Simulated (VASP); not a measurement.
# LiLaO3 (Pm-3m) in VASP: notebook

Runs on LiLaO3. Level: PBEsol. Tasks: single point.

Program: VASP 6.6.1. These are calculated values, not measurements. Logs are shortened: lines on timing, memory, paths and dates and some standing lists are left out, and cuts for length are marked.

### 1 Starting point

It takes space group Pm-3m (No. 221, cubic). The conventional cell has a = 3.873 Å, b = 3.873 Å, c = 3.873 Å, α = 90.00°, β = 90.00°, γ = 90.00°. Li (site symmetry m-3m) is surrounded by 6 O at 1.94 Å. Around La (site symmetry m-3m) lie 12 O at 2.74 Å. O (site symmetry 4/mmm) is surrounded by 2 Li at 1.94 Å.

The cell comes from a database or a generator and needn't be the stable form of this composition.

### 2 Single point, PBEsol

File INCAR:

```
ALGO     = Normal         # electronic algorithm
EDIFF    = 1E-7           # SCF threshold, eV
ENCUT    = 520            # plane-wave cutoff, eV
GGA      = PS             # functional
ISIF     = 2              # what is computed and relaxed
ISMEAR   = 1              # smearing method
LASPH    = True           # aspherical terms in the spheres
LCHARG   = False          # write CHGCAR
LREAL    = False          # projectors in reciprocal space
LWAVE    = False          # write WAVECAR
NBANDS   = 24             # bands
NELM     = 100            # most SCF steps
PREC     = Accurate       # precision mode
SIGMA    = 0.15           # smearing width, eV
```

File KPOINTS:

```
k-points
0
Gamma
  6 6 6
```

File POSCAR:

```
LiLaO3
1.0
    3.8729355581      0.0000000000      0.0000000000
    0.0000000000      3.8729355581      0.0000000000
    0.0000000000      0.0000000000      3.8729355581
Li La O
1 1 3
Direct
    0.5000000000      0.5000000000      0.5000000000
    0.0000000000      0.0000000000      0.0000000000
    0.5000000000      0.5000000000      0.0000000000
    0.5000000000      0.0000000000      0.5000000000
    0.0000000000      0.5000000000      0.5000000000
```

Potentials or basis: VASP PAW PBE potentials, release 64 (Li_sv, La, O).

The run is started by

```sh
$ cat potpaw_PBE.64/Li_sv/POTCAR potpaw_PBE.64/La/POTCAR potpaw_PBE.64/O/POTCAR > POTCAR
$ mpirun -np 1 vasp_std > vasp.out
```

OUTCAR:

```text
EDIFF = 1E-7
   ENCUT = 520
   GGA = PS
   ISIF = 2
   ISMEAR = 1
   LASPH = True
   LREAL = False
   NELM = 100
   PREC = Accurate

 ion  position               nearest neighbor table
   1  0.500  0.500  0.500-   3 1.94   4 1.94   5 1.94   3 1.94   4 1.94   5 1.94
   2  0.000  0.000  0.000-   3 2.74   4 2.74   5 2.74   4 2.74   5 2.74   3 2.74   5 2.74   5 2.74
                             3 2.74   4 2.74   4 2.74   3 2.74
   3  0.500  0.500  0.000-   1 1.94   1 1.94   2 2.74   2 2.74   2 2.74   2 2.74
   4  0.500  0.000  0.500-   1 1.94   1 1.94   2 2.74   2 2.74   2 2.74   2 2.74
   5  0.000  0.500  0.500-   1 1.94   1 1.94   2 2.74   2 2.74   2 2.74   2 2.74

  LATTYP: Found a simple cubic cell.
 ALAT       =     3.8729355581

  Lattice vectors:

 A1 = (   3.8729355581,   0.0000000000,   0.0000000000)
 A2 = (   0.0000000000,   3.8729355581,   0.0000000000)
 A3 = (   0.0000000000,   0.0000000000,   3.8729355581)

Analysis of symmetry for initial positions (statically):
=====================================================================
 Subroutine PRICEL returns:
 Original cell was already a primitive cell.

 Routine SETGRP: Setting up the symmetry group for a
 simple cubic supercell.

 Subroutine GETGRP returns: Found 48 space group operations
 (whereof 48 operations were pure point group operations)
 out of a pool of 48 trial point group operations.

The static configuration has the point symmetry O_h .

Analysis of symmetry for dynamics (positions and initial velocities):
=====================================================================
 Subroutine PRICEL returns:
 Original cell was already a primitive cell.

 Routine SETGRP: Setting up the symmetry group for a
 simple cubic supercell.

 Subroutine GETGRP returns: Found 48 space group operations
 (whereof 48 operations were pure point group operations)
 out of a pool of 48 trial point group operations.

The dynamic configuration has the point symmetry O_h .

 Subroutine INISYM returns: Found 48 space group operations
 (whereof 48 operations are pure point group operations),
 and found     1 'primitive' translations

----------------------------------------------------------------------------------------

                                     Primitive cell

  volume of cell :      58.0926

  direct lattice vectors                    reciprocal lattice vectors
     3.872935558  0.000000000  0.000000000     0.258202076  0.000000000  0.000000000
     0.000000000  3.872935558  0.000000000     0.000000000  0.258202076  0.000000000
     0.000000000  0.000000000  3.872935558     0.000000000  0.000000000  0.258202076

  length of vectors
     3.872935558  3.872935558  3.872935558     0.258202076  0.258202076  0.258202076

  position of ions in fractional coordinates (direct lattice)
     0.500000000  0.500000000  0.500000000
     0.000000000  0.000000000  0.000000000
     0.500000000  0.500000000  0.000000000
     0.500000000  0.000000000  0.500000000
     0.000000000  0.500000000  0.500000000

  ion indices of the primitive-cell ions
   primitive index   ion index
                 1           1
                 2           2
                 3           3
                 4           4
                 5           5

----------------------------------------------------------------------------------------

 KPOINTS: k-points

Automatic generation of k-mesh.
 Grid dimensions read from file:
 generate k-points for:    6    6    6

 Generating k-lattice:

  Cartesian coordinates                     Fractional coordinates (reciprocal lattice)
     0.043033679  0.000000000  0.000000000     0.166666667  0.000000000  0.000000000
     0.000000000  0.043033679  0.000000000     0.000000000  0.166666667  0.000000000
     0.000000000  0.000000000  0.043033679     0.000000000  0.000000000  0.166666667

  Length of vectors
     0.043033679  0.043033679  0.043033679

  Shift w.r.t. Gamma in fractional coordinates (k-lattice)
     0.000000000  0.000000000  0.000000000

 Subroutine IBZKPT returns following result:
 ===========================================

 Found     20 irreducible k-points:

 Following reciprocal coordinates:
            Coordinates               Weight
  0.000000  0.000000  0.000000      1.000000
  0.166667  0.000000  0.000000      6.000000
  0.333333  0.000000  0.000000      6.000000
  0.500000  0.000000  0.000000      3.000000
  0.166667  0.166667  0.000000     12.000000
  0.333333  0.166667  0.000000     24.000000
[... 12 lines left out ...]
  0.500000  0.500000  0.333333      6.000000
  0.500000  0.500000  0.500000      1.000000
   k-points           NKPTS =     20   k-points in BZ     NKDIM =     20   number of bands    NBANDS=     24
   number of dos      NEDOS =    301   number of ions     NIONS =      5
   total plane-waves  NPLWV =  27000
   dimension x,y,z NGX =    30 NGY =   30 NGZ =   30
   dimension x,y,z NGXF=    60 NGYF=   60 NGZF=   60
   ions per type =               1   1   3
[... 71 lines left out ...]
      1     -36.1268      2.00000
      2     -25.5192      2.00000
      3     -11.8019      2.00000
      4     -10.4565      2.00000
      5     -10.4565      2.00000
      6      -9.0061      2.00000
[... 16 lines left out ...]
     23       9.6292      0.00000
     24       9.8188      0.00000

 k-point     2 :       0.1667    0.0000    0.0000
  band No.  band energies     occupation
      1     -36.1264      2.00000
      2     -25.5037      2.00000
      3     -11.9300      2.00000
      4     -10.7205      2.00000
      5     -10.4429      2.00000
      6      -8.9762      2.00000
[... 16 lines left out ...]
     23       9.7502      0.00000
     24       9.7502      0.00000

 k-point     3 :       0.3333    0.0000    0.0000
  band No.  band energies     occupation
      1     -36.1253      2.00000
      2     -25.4724      2.00000
      3     -12.2268      2.00000
      4     -10.9772      2.00000
      5     -10.4147      2.00000
      6      -8.9151      2.00000
[... 16 lines left out ...]
     23       9.7081      0.00000
     24       9.7081      0.00000

 k-point     4 :       0.5000    0.0000    0.0000
  band No.  band energies     occupation
      1     -36.1248      2.00000
      2     -25.4566      2.00000
      3     -12.3818      2.00000
      4     -11.0467      2.00000
      5     -10.4008      2.00000
      6      -8.8839      2.00000
[... 16 lines left out ...]
     23       9.6984      0.00000
     24       9.6984      0.00000

 k-point     5 :       0.1667    0.1667    0.0000
  band No.  band energies     occupation
      1     -36.1259      2.00000
      2     -25.4886      2.00000
      3     -11.9824      2.00000
      4     -10.8899      2.00000
      5     -10.5379      2.00000
      6      -8.9472      2.00000
[... 16 lines left out ...]
     23       9.6647      0.00000
     24       9.7097      0.00000

 k-point     6 :       0.3333    0.1667    0.0000
  band No.  band energies     occupation
      1     -36.1249      2.00000
      2     -25.4581      2.00000
      3     -12.1543      2.00000
      4     -11.1663      2.00000
      5     -10.5248      2.00000
      6      -8.8878      2.00000
[... 16 lines left out ...]
     23       9.6228      0.00000
     24       9.6613      0.00000
[... 271 lines left out ...]
 k-point    17 :       0.3333    0.3333    0.3333
  band No.  band energies     occupation
      1     -36.1227      2.00000
      2     -25.3896      2.00000
      3     -11.7521      2.00000
      4     -11.1044      2.00000
      5     -11.1044      2.00000
      6      -9.1075      2.00000
[... 16 lines left out ...]
     23       9.5505      0.00000
     24       9.7712      0.00000

 k-point    18 :       0.5000    0.3333    0.3333
  band No.  band energies     occupation
      1     -36.1223      2.00000
      2     -25.3763      2.00000
      3     -11.5559      2.00000
      4     -11.3642      2.00000
      5     -10.9174      2.00000
      6      -9.3559      2.00000
[... 16 lines left out ...]
     23       9.5964      0.00000
     24       9.7270      0.00000

 k-point    19 :       0.5000    0.5000    0.3333
  band No.  band energies     occupation
      1     -36.1219      2.00000
      2     -25.3635      2.00000
      3     -11.2944      2.00000
      4     -11.2944      2.00000
      5     -11.0577      2.00000
      6      -9.3335      2.00000
[... 16 lines left out ...]
     23       9.6603      0.00000
     24       9.6801      0.00000

 k-point    20 :       0.5000    0.5000    0.5000
  band No.  band energies     occupation
      1     -36.1214      2.00000
      2     -25.3511      2.00000
      3     -11.0717      2.00000
      4     -11.0717      2.00000
      5     -11.0717      2.00000
      6      -9.5011      2.00000
[... 16 lines left out ...]
     23       9.7578      0.00000
     24       9.7578      0.00000

------------------------ aborting loop because EDIFF is reached ----------------------------------------

  FORCE on cell =-STRESS in cart. coord.  units (eV):
  Direction    XX          YY          ZZ          XY          YZ          ZX
  --------------------------------------------------------------------------------------
  -------------------------------------------------------------------------------------
  Total       -4.3184406     -4.3184406     -4.3184406     -0.0000000      0.0000000     -0.0000000
  in kB     -119.1013597   -119.1013597   -119.1013597     -0.0000000      0.0000000     -0.0000000
  external PRESSURE =    -119.1013597 kB  Pullay stress =       0.0000000 kB

 VOLUME and BASIS-vectors are now :
 -----------------------------------------------------------------------------
  energy-cutoff  :      520.00
  volume of cell :       58.09
      direct lattice vectors                 reciprocal lattice vectors
     3.872935558  0.000000000  0.000000000     0.258202076  0.000000000  0.000000000
     0.000000000  3.872935558  0.000000000     0.000000000  0.258202076  0.000000000
     0.000000000  0.000000000  3.872935558     0.000000000  0.000000000  0.258202076

 POSITION                                       TOTAL-FORCE (eV/Angst)
 -----------------------------------------------------------------------------------
      1.93647      1.93647      1.93647         0.000000      0.000000      0.000000
      0.00000      0.00000      0.00000         0.000000      0.000000      0.000000
      1.93647      1.93647      0.00000         0.000000      0.000000      0.000000
      1.93647      0.00000      1.93647         0.000000      0.000000      0.000000
      0.00000      1.93647      1.93647         0.000000      0.000000      0.000000
 -----------------------------------------------------------------------------------
    total drift:                                0.000000      0.000000     -0.000000

  FREE ENERGIE OF THE ION-ELECTRON SYSTEM (eV)
  ---------------------------------------------------
  free  energy   TOTEN  =       -32.6018753420 eV

  energy  without entropy=      -32.5928348488  energy(sigma->0) =      -32.59886184
```

Wall time 43 s (1 thread of Intel Xeon Platinum 8375C at 2.90GHz (Ice Lake), shared host); peak memory 0.18 GiB.

Results:

```
Free energy            : -32.6019 eV
Band gap on the k mesh : none (metal or under the smearing width)
```

Levels at points of the mesh, in eV from the Fermi level:
| k point | band 13 | band 14 | band 15 | band 16 | band 17 | band 18 | band 19 | band 20 |
| --- | --- | --- | --- | --- | --- | --- | --- | --- |
| (0.00, 0.00, 0.00) | -1.07 | -1.07 | 0.32 | 0.32 | 0.32 | 3.68 | 3.68 | 4.59 |
| (0.50, 0.00, 0.00) | -1.19 | -1.16 | -1.16 | -0.36 | -0.36 | 4.31 | 4.50 | 4.56 |
| (0.50, 0.50, 0.00) | -1.85 | -1.00 | -1.00 | 0.09 | 0.14 | 4.34 | 4.34 | 4.61 |
| (0.50, 0.50, 0.50) | 0.12 | 0.12 | 0.12 | 0.17 | 0.17 | 4.45 | 4.45 | 4.45 |

Caveat: the cutoff is under 1.25 times the usual one of these potentials, so pressure, stress and relaxed cells hold a basis-set (Pulay) error; the PAW data sets were made with another functional, which shifts forces and pressure a little. Spin-orbit coupling is left out, which matters for the levels of La.

### 3 Single point, PBEsol

This run uses another cell than the first one, of 10.95 Å³/atom, 0.942 times its volume.

File INCAR:

```
PREC = Accurate ; ENCUT = 520
EDIFF = 1E-7 ; ISMEAR = 1
SIGMA = 0.15 ; LREAL = F
LASPH = T ; NELM = 60
ALGO = Normal ; ISIF = 2
LWAVE = F ; LCHARG = T
GGA = PS ; LELF = T
LVHAR = T ; NBANDS = 24
```

File KPOINTS:

```
Automatic mesh
0
Gamma
  6 6 6
```

POSCAR: that of step 2 with these lines changed.

```diff
@@ -2,5 +2,5 @@
 1.0
-    3.8729355581      0.0000000000      0.0000000000
-    0.0000000000      3.8729355581      0.0000000000
-    0.0000000000      0.0000000000      3.8729355581
+    3.7969759786      0.0000000000      0.0000000000
+    0.0000000000      3.7969759786      0.0000000000
+    0.0000000000      0.0000000000      3.7969759786
 Li La O
```

Potentials or basis: VASP PAW PBE potentials, release 64 (Li_sv, La, O).

The run is started by

```sh
$ cat potpaw_PBE.64/Li_sv/POTCAR potpaw_PBE.64/La/POTCAR potpaw_PBE.64/O/POTCAR > POTCAR
$ mpirun -np 1 vasp_std > vasp.out
```

It took 29 s on 1 thread of Intel Xeon Platinum 8375C at 2.90GHz (Ice Lake), shared host; peak memory 0.18 GiB.

Results (log left out):

| Property | Result |
| --- | --- |
| Free energy | -32.7869 eV |
| Band gap on the k mesh | none (metal or under the smearing width) |

Levels at points of the mesh, in eV from the Fermi level:
| k point | band 14 | band 15 | band 16 | band 17 | band 18 | band 19 |
| --- | --- | --- | --- | --- | --- | --- |
| (0.00, 0.00, 0.00) | -1.19 | 0.36 | 0.36 | 0.36 | 3.78 | 3.78 |
| (0.50, 0.00, 0.00) | -1.23 | -1.23 | -0.40 | -0.40 | 4.61 | 4.82 |
| (0.50, 0.50, 0.00) | -1.00 | -1.00 | 0.08 | 0.15 | 4.63 | 4.63 |
| (0.50, 0.50, 0.50) | 0.11 | 0.11 | 0.18 | 0.18 | 4.77 | 4.77 |

Caveat: the cutoff is under 1.25 times the usual one of these potentials, so pressure, stress and relaxed cells hold a basis-set (Pulay) error; the PAW data sets were made with another functional, which shifts forces and pressure a little. Spin-orbit coupling is left out, which matters for the levels of La.

### 4 Single point, PBEsol

This run uses another cell than the first one, of 10.50 Å³/atom, 0.904 times its volume.

File INCAR:

```
SYSTEM = LiLaO3
PREC = Accurate
ENCUT = 520
EDIFF = 1E-6
ISMEAR = 1
SIGMA = 0.15
LREAL = .False.
LASPH = .True.
NELM = 100
ALGO = Normal
ISIF = 2
LWAVE = .False.
LCHARG = .False.
GGA = PS
NBANDS = 24
```

File KPOINTS:

```
regular mesh
0
Gamma
  6 6 6
  0 0 0
```

POSCAR: that of step 3 with these lines changed.

```diff
@@ -2,5 +2,5 @@
 1.0
-    3.7969759786      0.0000000000      0.0000000000
-    0.0000000000      3.7969759786      0.0000000000
-    0.0000000000      0.0000000000      3.7969759786
+    3.7445972059      0.0000000000      0.0000000000
+    0.0000000000      3.7445972059      0.0000000000
+    0.0000000000      0.0000000000      3.7445972059
 Li La O
```

The run is started by

```sh
$ cat potpaw_PBE.64/Li_sv/POTCAR potpaw_PBE.64/La/POTCAR potpaw_PBE.64/O/POTCAR > POTCAR
$ mpirun -np 1 vasp_std > vasp.out
```

It took 28 s on 1 thread of Intel Xeon Platinum 8375C at 2.90GHz (Ice Lake), shared host; peak memory 0.18 GiB.

The run converged. Its results:

* Free energy: -32.8307 eV
* Band gap on the k mesh: none (metal or under the smearing width)

Levels at points of the mesh, in eV from the Fermi level:
```csv
k point,band 13,band 14,band 15,band 16,band 17,band 18,band 19,band 20
"(0.00, 0.00, 0.00)",-1.28,-1.28,0.40,0.40,0.40,3.86,3.86,5.16
"(0.50, 0.00, 0.00)",-1.30,-1.28,-1.28,-0.44,-0.44,4.81,5.05,5.15
"(0.50, 0.50, 0.00)",-2.15,-0.99,-0.99,0.07,0.15,4.84,4.84,5.19
"(0.50, 0.50, 0.50)",0.10,0.10,0.10,0.18,0.18,4.99,4.99,4.99
```

Caveat: the cutoff is under 1.25 times the usual one of these potentials, so pressure, stress and relaxed cells hold a basis-set (Pulay) error; the PAW data sets were made with another functional, which shifts forces and pressure a little. Spin-orbit coupling is left out, which matters for the levels of La.

### 5 Single point, PBEsol

This run uses another cell than the first one, of 11.17 Å³/atom, 0.962 times its volume.

File INCAR:

```
ALGO = Normal ; EDIFF = 1E-7
ENCUT = 520 ; GGA = PS
ISIF = 2 ; ISMEAR = 1
LASPH = True ; LCHARG = False
LREAL = False ; LWAVE = False
NBANDS = 24 ; NELM = 60
PREC = Accurate ; SIGMA = 0.15
```

File KPOINTS:

```
k-points
0
Gamma
  6 6 6
```

POSCAR: that of step 4 with these lines changed.

```diff
@@ -2,5 +2,5 @@
 1.0
-    3.7445972059      0.0000000000      0.0000000000
-    0.0000000000      3.7445972059      0.0000000000
-    0.0000000000      0.0000000000      3.7445972059
+    3.8226320000      0.0000000000      0.0000000000
+    0.0000000000      3.8226320000      0.0000000000
+    0.0000000000      0.0000000000      3.8226320000
 Li La O
```

The run is started by

```sh
$ cat potpaw_PBE.64/Li_sv/POTCAR potpaw_PBE.64/La/POTCAR potpaw_PBE.64/O/POTCAR > POTCAR
$ mpirun -np 1 vasp_std > vasp.out
```

Wall time 32 s (1 thread of Intel Xeon Platinum 8375C at 2.90GHz (Ice Lake), shared host); peak memory 0.18 GiB.

Results (log left out):

```
Free energy            : -32.7394 eV
Band gap on the k mesh : none (metal or under the smearing width)
```

Levels at points of the mesh, in eV from the Fermi level:
| k point | band 12 | band 13 | band 14 | band 15 | band 16 | band 17 | band 18 | band 19 | band 20 | band 21 |
| --- | --- | --- | --- | --- | --- | --- | --- | --- | --- | --- |
| (0.00, 0.00, 0.00) | -1.15 | -1.15 | -1.15 | 0.34 | 0.34 | 0.34 | 3.75 | 3.75 | 4.81 | 5.00 |
| (0.50, 0.00, 0.00) | -2.05 | -1.23 | -1.21 | -1.21 | -0.39 | -0.39 | 4.51 | 4.72 | 4.79 | 4.88 |
| (0.50, 0.50, 0.00) | -2.16 | -1.96 | -1.00 | -1.00 | 0.09 | 0.14 | 4.53 | 4.53 | 4.83 | 4.84 |
| (0.50, 0.50, 0.50) | -1.87 | 0.11 | 0.11 | 0.11 | 0.17 | 0.17 | 4.66 | 4.66 | 4.66 | 4.94 |

Caveat: the cutoff is under 1.25 times the usual one of these potentials, so pressure, stress and relaxed cells hold a basis-set (Pulay) error; the PAW data sets were made with another functional, which shifts forces and pressure a little. The run has no spin-orbit coupling, so splittings on La are missing.

### 6 Overview

| cell | gap on the mesh (eV) |
| --- | --- |
| Pm-3m, 11.62 Å³/atom | none |
| Pm-3m, 10.95 Å³/atom | none |
| Pm-3m, 10.5 Å³/atom | none |
| Pm-3m, 11.17 Å³/atom | none |

Alike in all rows: task single point; level PBEsol; potentials or basis VASP PAW PBE potentials, release 64 (Li_sv, La, O); no spin polarisation; k mesh 6 × 6 × 6; cutoff (eV) 520; smearing methfessel-paxton 0.15 eV.

Every run on the cell as given and a fine mesh finds a metal.

Caveats: the cutoff is under 1.25 times the usual one of these potentials, so pressure, stress and relaxed cells hold a basis-set (Pulay) error; the PAW data sets were made with another functional, which shifts forces and pressure a little.

Total energies depend on the potentials used, so only differences within one code and one set of settings carry meaning.
